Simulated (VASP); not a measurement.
# LiAg3 (Pm-3m) in VASP: a series of runs

The runs below take LiAg3 through single point, with PBEsol.

Program: VASP 6.6.1. These are calculated values, not measurements. Logs are shortened: lines on timing, memory, paths and dates and some standing lists are left out, and cuts for length are marked.

### 1 The structure

The structure is cubic, space group Pm-3m (No. 221). Conventional cell: a = 4.045 Å, b = 4.045 Å, c = 4.045 Å, α = 90.00°, β = 90.00°, γ = 90.00°. Li (site symmetry m-3m) has 12 Ag at 2.86 Å as nearest neighbours. Ag (site symmetry 4/mmm) is surrounded by 4 Li at 2.86 Å and 8 Ag at 2.86 Å.

The cell comes from a database or a generator and needn't be the stable form of this composition.

### 2 Single point, PBEsol

INCAR

```
SYSTEM = LiAg3
PREC = Accurate
ENCUT = 520
EDIFF = 1E-6
ISMEAR = -1
SIGMA = 0.1
LREAL = .FALSE.
LASPH = .TRUE.
NELM = 80
ALGO = Normal
ISIF = 2
LWAVE = .FALSE.
LCHARG = .FALSE.
GGA = PS
NBANDS = 26
```

KPOINTS

```
Automatic mesh
0
G
  5 5 5
  0 0 0
```

POSCAR

```
LiAg3
1.0
    4.0451275400      0.0000000000      0.0000000000
    0.0000000000      4.0451275400      0.0000000000
    0.0000000000      0.0000000000      4.0451275400
Li Ag
1 3
Direct
    0.0000000000      0.0000000000      0.0000000000
    0.0000000000      0.5000000000      0.5000000000
    0.5000000000      0.0000000000      0.5000000000
    0.5000000000      0.5000000000      0.0000000000
```

Potentials or basis: VASP PAW PBE potentials, release 64 (Li_sv, Ag).

On the command line:

```console
$ cat potpaw_PBE.64/Li_sv/POTCAR potpaw_PBE.64/Ag/POTCAR > POTCAR
$ mpirun -np 1 vasp_std > vasp.out
```

OUTCAR:

```text
SYSTEM = LiAg3
   PREC = Accurate
   ENCUT = 520
   EDIFF = 1E-6
   ISMEAR = -1
   LREAL = .FALSE.
   LASPH = .TRUE.
   NELM = 80
   ISIF = 2
   GGA = PS

 ion  position               nearest neighbor table
   1  0.000  0.000  0.000-   2 2.86   3 2.86   4 2.86   2 2.86   3 2.86   2 2.86   4 2.86   2 2.86
                             3 2.86   4 2.86   3 2.86   4 2.86
   2  0.000  0.500  0.500-   1 2.86   3 2.86   4 2.86   1 2.86   4 2.86   1 2.86   3 2.86   1 2.86
                             3 2.86   4 2.86   4 2.86   3 2.86
   3  0.500  0.000  0.500-   1 2.86   2 2.86   4 2.86   1 2.86   4 2.86   2 2.86   4 2.86   4 2.86
                             1 2.86   2 2.86   1 2.86   2 2.86
   4  0.500  0.500  0.000-   1 2.86   2 2.86   3 2.86   2 2.86   3 2.86   1 2.86   3 2.86   3 2.86
                             1 2.86   2 2.86   2 2.86   1 2.86

  LATTYP: Found a simple cubic cell.
 ALAT       =     4.0451275400

  Lattice vectors:

 A1 = (   4.0451275400,   0.0000000000,   0.0000000000)
 A2 = (   0.0000000000,   4.0451275400,   0.0000000000)
 A3 = (   0.0000000000,   0.0000000000,   4.0451275400)

Analysis of symmetry for initial positions (statically):
=====================================================================
 Subroutine PRICEL returns:
 Original cell was already a primitive cell.

 Routine SETGRP: Setting up the symmetry group for a
 simple cubic supercell.

 Subroutine GETGRP returns: Found 48 space group operations
 (whereof 48 operations were pure point group operations)
 out of a pool of 48 trial point group operations.

The static configuration has the point symmetry O_h .

Analysis of symmetry for dynamics (positions and initial velocities):
=====================================================================
 Subroutine PRICEL returns:
 Original cell was already a primitive cell.

 Routine SETGRP: Setting up the symmetry group for a
 simple cubic supercell.

 Subroutine GETGRP returns: Found 48 space group operations
 (whereof 48 operations were pure point group operations)
 out of a pool of 48 trial point group operations.

The dynamic configuration has the point symmetry O_h .

 Subroutine INISYM returns: Found 48 space group operations
 (whereof 48 operations are pure point group operations),
 and found     1 'primitive' translations

----------------------------------------------------------------------------------------

                                     Primitive cell

  volume of cell :      66.1907

  direct lattice vectors                    reciprocal lattice vectors
     4.045127540  0.000000000  0.000000000     0.247210994  0.000000000  0.000000000
     0.000000000  4.045127540  0.000000000     0.000000000  0.247210994  0.000000000
     0.000000000  0.000000000  4.045127540     0.000000000  0.000000000  0.247210994

  length of vectors
     4.045127540  4.045127540  4.045127540     0.247210994  0.247210994  0.247210994

  position of ions in fractional coordinates (direct lattice)
     0.000000000  0.000000000  0.000000000
     0.000000000  0.500000000  0.500000000
     0.500000000  0.000000000  0.500000000
     0.500000000  0.500000000  0.000000000

  ion indices of the primitive-cell ions
   primitive index   ion index
                 1           1
                 2           2
                 3           3
                 4           4

----------------------------------------------------------------------------------------

 KPOINTS: Automatic mesh

Automatic generation of k-mesh.
 Grid dimensions read from file:
 generate k-points for:    5    5    5

 Generating k-lattice:

  Cartesian coordinates                     Fractional coordinates (reciprocal lattice)
     0.049442199  0.000000000  0.000000000     0.200000000  0.000000000  0.000000000
     0.000000000  0.049442199  0.000000000     0.000000000  0.200000000  0.000000000
     0.000000000  0.000000000  0.049442199     0.000000000  0.000000000  0.200000000

  Length of vectors
     0.049442199  0.049442199  0.049442199

  Shift w.r.t. Gamma in fractional coordinates (k-lattice)
     0.000000000  0.000000000  0.000000000

 Subroutine IBZKPT returns following result:
 ===========================================

 Found     10 irreducible k-points:

 Following reciprocal coordinates:
            Coordinates               Weight
  0.000000  0.000000  0.000000      1.000000
  0.200000  0.000000  0.000000      6.000000
  0.400000  0.000000  0.000000      6.000000
  0.200000  0.200000  0.000000     12.000000
  0.400000  0.200000  0.000000     24.000000
  0.400000  0.400000  0.000000     12.000000
  0.200000  0.200000  0.200000      8.000000
  0.400000  0.200000  0.200000     24.000000
  0.400000  0.400000  0.200000     24.000000
  0.400000  0.400000  0.400000      8.000000
   k-points           NKPTS =     10   k-points in BZ     NKDIM =     10   number of bands    NBANDS=     26
   number of dos      NEDOS =    301   number of ions     NIONS =      4
   total plane-waves  NPLWV =  27000
   dimension x,y,z NGX =    30 NGY =   30 NGZ =   30
   dimension x,y,z NGXF=    60 NGYF=   60 NGZF=   60
   ions per type =               1   3
   NGX,Y,Z   is equivalent  to a cutoff of  12.33, 12.33, 12.33 a.u.
   NGXF,Y,Z  is equivalent  to a cutoff of  24.66, 24.66, 24.66 a.u.
 SYSTEM =  LiAg3
   PREC   = accura    normal or accurate (medium, high low for compatibility)
   ISTART =      0    job   : 0-new  1-cont  2-samecut
   ICHARG =      2    charge: 1-file 2-atom 10-const
   ISPIN  =      1    spin polarized calculation?
   LNONCOLLINEAR =      F non collinear calculations
   LSORBIT =      F    spin-orbit coupling
   LASPH  =      T    aspherical Exc in radial PAW
   ENCUT  =  520.0 eV  38.22 Ry    6.18 a.u.   7.52  7.52  7.52*2*pi/ulx,y,z
   NELM   =     80;   NELMIN=  2; NELMDL= -5     # of ELM steps
   EDIFF  = 0.1E-05   stopping-criterion for ELM
   LREAL  =      F    real-space projection
   EDIFFG = 0.1E-04   stopping-criterion for IOM
   NSW    =      0    number of steps for IOM
   IBRION =     -1    ionic relax: 0-MD 1-quasi-New 2-CG
   NFREE  =      0    steps in history (QN), initial steepest desc. (CG)
   ISIF   =      2    stress and relaxation
   ISYM   =      2    0-nonsym 1-usesym 2-fastsym
   POTIM  = 0.5000    time-step for ionic-motion
   TEBEG  =    0.0;   TEEND  =   0.0 temperature during run
   PSTRESS=    0.0 pullay stress
   NELECT =      36.0000    total number of electrons
   NUPDOWN=      -1.0000    fix difference up-down
   EMIN   =  10.00;   EMAX   =-10.00  energy-range for DOS
   EFERMI =   0.00;   METHOD = LEGACY
   ISMEAR =    -1;   SIGMA  =   0.10  broadening in eV -4-tet -1-fermi 0-gaus
   EFERMI_NEDOS =   21; number of points for ismear=-14 and -15
   IALGO  =     38    algorithm
   IMIX   =      4    mixing-type and parameters
     AMIX     =   0.40;   BMIX     =  1.00
     AMIX_MAG =   1.60;   BMIX_MAG =  1.00
  volume/ion in A,a.u.               =      16.55       111.67
  Fermi-wavevector in a.u.,A,eV,Ry     =   1.336319  2.525277 24.296579  1.785748
  Thomas-Fermi vector in A             =   2.464955
   LORBIT       =      0    0 simple, 1 ext, 2 COOP (PROOUT), +10 PAW based schemes
   GGA     = PS    functional components
   LHFCALC =     F    Hartree Fock is set to
   AEXX    =    0.0000 exact exchange contribution
   IVDW    =     0    specifies the selected vdW correction
   LEPSILON=     F    determine dielectric tensor
   LRPA    =     F    only Hartree local field effects (RPA)
 non-spin polarized calculation
  energy-cutoff  :      520.00
  volume of cell :       66.19
 maximum number of plane-waves:      1795
 NGX is ok and might be reduce to    30
   NGX = 15   NGY = 15   NGZ = 15

 number of electron      35.9999964 magnetization

 Free energy of the ion-electron system (eV)
  ---------------------------------------------------
  ext. energy  EPLUGINS =         0.00000000
  ---------------------------------------------------
  free energy    TOTEN  =       -12.37945889 eV

  energy without entropy =      -12.32308323  energy(sigma->0) =      -12.35127106

 E-fermi :   6.5513     XC(G=0): -11.3782

 val. band max:        6.4998676639   @ k =   0.2000   0.0000   0.0000
 cond. band min:       6.7170353465   @ k =   0.4000   0.4000   0.4000
 fundamental gap:      0.2171676826
 Fermi energy:         6.5512987447

 k-point     1 :       0.0000    0.0000    0.0000
  band No.  band energies     occupation
      1     -38.5312      2.00000
      2      -0.5665      2.00000
      3       0.4406      2.00000
      4       0.7804      2.00000
      5       0.7804      2.00000
      6       0.7804      2.00000
[... 18 lines left out ...]
     25      16.4559      0.00000
     26      16.4559      0.00000

 k-point     2 :       0.2000    0.0000    0.0000
  band No.  band energies     occupation
      1     -38.5311      2.00000
      2      -0.2143      2.00000
      3       0.6398      2.00000
      4       0.8457      2.00000
      5       0.9492      2.00000
      6       0.9492      2.00000
[... 18 lines left out ...]
     25      15.7018      0.00000
     26      16.6070      0.00000

 k-point     3 :       0.4000    0.0000    0.0000
  band No.  band energies     occupation
      1     -38.5309      2.00000
      2       0.4840      2.00000
      3       0.8899      2.00000
      4       0.9669      2.00000
      5       1.4025      2.00000
      6       1.4025      2.00000
[... 18 lines left out ...]
     25      14.6891      0.00000
     26      15.3038      0.00000

 k-point     4 :       0.2000    0.2000    0.0000
  band No.  band energies     occupation
      1     -38.5310      2.00000
      2       0.0942      2.00000
      3       0.8535      2.00000
      4       0.9153      2.00000
      5       1.0780      2.00000
      6       1.1170      2.00000
[... 18 lines left out ...]
     25      16.1236      0.00000
     26      16.6813      0.00000

 k-point     5 :       0.4000    0.2000    0.0000
  band No.  band energies     occupation
      1     -38.5308      2.00000
      2       0.7345      2.00000
      3       1.0821      2.00000
      4       1.1237      2.00000
      5       1.3679      2.00000
      6       1.4925      2.00000
[... 18 lines left out ...]
     25      16.4513      0.00000
     26      17.7488      0.00000

 k-point     6 :       0.4000    0.4000    0.0000
  band No.  band energies     occupation
      1     -38.5306      2.00000
      2       1.0971      2.00000
      3       1.3270      2.00000
      4       1.4648      2.00000
      5       1.6142      2.00000
      6       1.6321      2.00000
[... 18 lines left out ...]
     25      16.1528      0.00000
     26      16.4263      0.00000

 k-point     7 :       0.2000    0.2000    0.2000
  band No.  band energies     occupation
      1     -38.5309      2.00000
      2       0.2761      2.00000
      3       1.0008      2.00000
      4       1.1438      2.00000
      5       1.1438      2.00000
      6       1.1983      2.00000
[... 18 lines left out ...]
     25      15.8388      0.00000
     26      17.1947      0.00000

 k-point     8 :       0.4000    0.2000    0.2000
  band No.  band energies     occupation
      1     -38.5307      2.00000
      2       0.6710      2.00000
      3       1.2130      2.00000
      4       1.3189      2.00000
      5       1.4392      2.00000
      6       1.4833      2.00000
[... 18 lines left out ...]
     25      16.7484      0.00000
     26      17.4788      0.00000

 k-point     9 :       0.4000    0.4000    0.2000
  band No.  band energies     occupation
      1     -38.5306      2.00000
      2       0.8120      2.00000
      3       1.1778      2.00000
      4       1.1788      2.00000
      5       1.2696      2.00000
      6       1.6896      2.00000
[... 18 lines left out ...]
     25      17.8798      0.00000
     26      19.0541      0.00000

 k-point    10 :       0.4000    0.4000    0.4000
  band No.  band energies     occupation
      1     -38.5306      2.00000
      2       0.6966      2.00000
      3       0.8787      2.00000
      4       0.9161      2.00000
      5       0.9161      2.00000
      6       1.7619      2.00000
[... 18 lines left out ...]
     25      20.9177      0.00000
     26      20.9630      0.00000

------------------------ aborting loop because EDIFF is reached ----------------------------------------

  FORCE on cell =-STRESS in cart. coord.  units (eV):
  Direction    XX          YY          ZZ          XY          YZ          ZX
  --------------------------------------------------------------------------------------
  -------------------------------------------------------------------------------------
  Total       -0.9659683     -0.9659683     -0.9659683      0.0000000      0.0000000     -0.0000000
  in kB      -23.3817383    -23.3817383    -23.3817383      0.0000000      0.0000000     -0.0000000
  external PRESSURE =     -23.3817383 kB  Pullay stress =       0.0000000 kB

 VOLUME and BASIS-vectors are now :
 -----------------------------------------------------------------------------
  energy-cutoff  :      520.00
  volume of cell :       66.19
      direct lattice vectors                 reciprocal lattice vectors
     4.045127540  0.000000000  0.000000000     0.247210994  0.000000000  0.000000000
     0.000000000  4.045127540  0.000000000     0.000000000  0.247210994  0.000000000
     0.000000000  0.000000000  4.045127540     0.000000000  0.000000000  0.247210994

 POSITION                                       TOTAL-FORCE (eV/Angst)
 -----------------------------------------------------------------------------------
      0.00000      0.00000      0.00000         0.000000      0.000000      0.000000
      0.00000      2.02256      2.02256         0.000000      0.000000      0.000000
      2.02256      0.00000      2.02256         0.000000      0.000000      0.000000
      2.02256      2.02256      0.00000         0.000000      0.000000      0.000000
 -----------------------------------------------------------------------------------
    total drift:                                0.000000      0.000000     -0.000000

  FREE ENERGIE OF THE ION-ELECTRON SYSTEM (eV)
  ---------------------------------------------------
  free  energy   TOTEN  =       -12.3794588904 eV

  energy  without entropy=      -12.3230832284  energy(sigma->0) =      -12.35127106
```

It used 17 s of CPU time on 1 thread of AMD EPYC 7R13 Processor (Zen 3), on a shared host, which was overloaded at the time.

Results:

```yaml
Free_energy: -12.3795 eV
Band_gap_on_the_k_mesh: none (metal or under the smearing width)
```

Caveat: the cutoff is under 1.25 times the usual one of these potentials, so pressure, stress and relaxed cells hold a basis-set (Pulay) error; the PAW data sets were made with another functional, which shifts forces and pressure a little.

### 3 Single point, PBEsol

INCAR

```
SYSTEM = LiAg3
PREC = Accurate ; ENCUT = 520
EDIFF = 1E-6 ; ISMEAR = -1
SIGMA = 0.1 ; LREAL = .FALSE.
LASPH = .TRUE. ; NELM = 100
ALGO = Normal ; ISIF = 2
LWAVE = .FALSE. ; LCHARG = .TRUE.
GGA = PS ; LELF = .TRUE.
LVHAR = .TRUE. ; NBANDS = 26
```

KPOINTS

```
regular mesh
0
G
  6 6 6
  0 0 0
```

POSCAR is that of step 2.

Potentials or basis: VASP PAW PBE potentials, release 64 (Li_sv, Ag).

On the command line:

```console
$ cat potpaw_PBE.64/Li_sv/POTCAR potpaw_PBE.64/Ag/POTCAR > POTCAR
$ mpirun -np 1 vasp_std > vasp.out
```

It took 56 s on 1 thread of AMD EPYC 7R13 (Zen 3), shared host; peak memory 0.14 GiB.

It converged, with:

* Free energy: -12.4073 eV
* Band gap on the k mesh: none (metal or under the smearing width)

Levels at points of the mesh, in eV from the Fermi level:
| k point | band 16 | band 17 | band 18 | band 19 | band 20 | band 21 |
| --- | --- | --- | --- | --- | --- | --- |
| (0.00, 0.00, 0.00) | -2.68 | -2.68 | 1.69 | 1.69 | 1.69 | 6.09 |
| (0.50, 0.00, 0.00) | -3.42 | -3.33 | -2.68 | 5.32 | 5.32 | 5.76 |
| (0.50, 0.50, 0.00) | -3.66 | -2.03 | -0.39 | -0.39 | 0.03 | 8.24 |
| (0.50, 0.50, 0.50) | -2.90 | -0.36 | -0.26 | -0.26 | -0.26 | 3.02 |

Caveat: the cutoff is under 1.25 times the usual one of these potentials, so pressure, stress and relaxed cells hold a basis-set (Pulay) error; the PAW data sets were made with another functional, which shifts forces and pressure a little.

(Continued in part 2 of 2.)
